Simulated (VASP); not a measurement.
Write the native input for VASP 6.6.1 that does the following.

- Task: single point
- Functional: PBE
- Potentials or basis: VASP PAW PBE potentials, release 64 (Au_GW, Sb_d_GW)
- Cutoff: 500 eV
- k mesh: 3 × 3 × 3
- Occupations: gaussian, width 0.02 eV
- Spin: no spin polarisation
- Further INCAR settings: ALGO = Fast; EDIFF = 1e-06

The structure of Sb2Au lies in POSCAR:

```
Sb2Au
1.0
    0.0000000000      3.3280000000      3.3280000000
    3.3280000000      0.0000000000      3.3280000000
    3.3280000000      3.3280000000      0.0000000000
Au Sb
1 2
Direct
    0.0000000000      0.0000000000      0.0000000000
    0.7500000000      0.7500000000      0.7500000000
    0.2500000000      0.2500000000      0.2500000000
```

The input as run:

INCAR

```
SYSTEM = Sb2Au
PREC     = Accurate       ! precision mode
ENCUT    = 500            ! plane-wave cutoff, eV
EDIFF    = 1E-6           ! SCF threshold, eV
ISMEAR   = 0              ! smearing method
SIGMA    = 0.02           ! smearing width, eV
LREAL    = .FALSE.        ! projectors in reciprocal space
LASPH    = .TRUE.         ! aspherical terms in the spheres
NELM     = 80             ! most SCF steps
ALGO     = Fast           ! electronic algorithm
ISIF     = 2              ! what is computed and relaxed
LWAVE    = .FALSE.        ! write WAVECAR
LCHARG   = .TRUE.         ! write CHGCAR
GGA      = PE             ! functional
LELF     = .TRUE.         ! ELF
LVHAR    = .TRUE.
```

KPOINTS

```
regular mesh
0
G
  3 3 3
  0 0 0
```

Potentials or basis: VASP PAW PBE potentials, release 64 (Au_GW, Sb_d_GW).

Command:

```console
$ cat potpaw_PBE.64/Au_GW/POTCAR potpaw_PBE.64/Sb_d_GW/POTCAR > POTCAR
$ mpirun -np 1 vasp_std > vasp.out
```

It gave:

The pressure is 8.3 GPa. The band gap on the k mesh is none (metal or under the smearing width).

Caveat: the k mesh is coarse (spacing up to 0.55 Å⁻¹), so the values aren't converged.

It took 52 s on 1 thread of Intel(R) Xeon(R) Platinum 8488C (Sapphire Rapids), with other jobs on the host, peak memory 0.22 GiB.
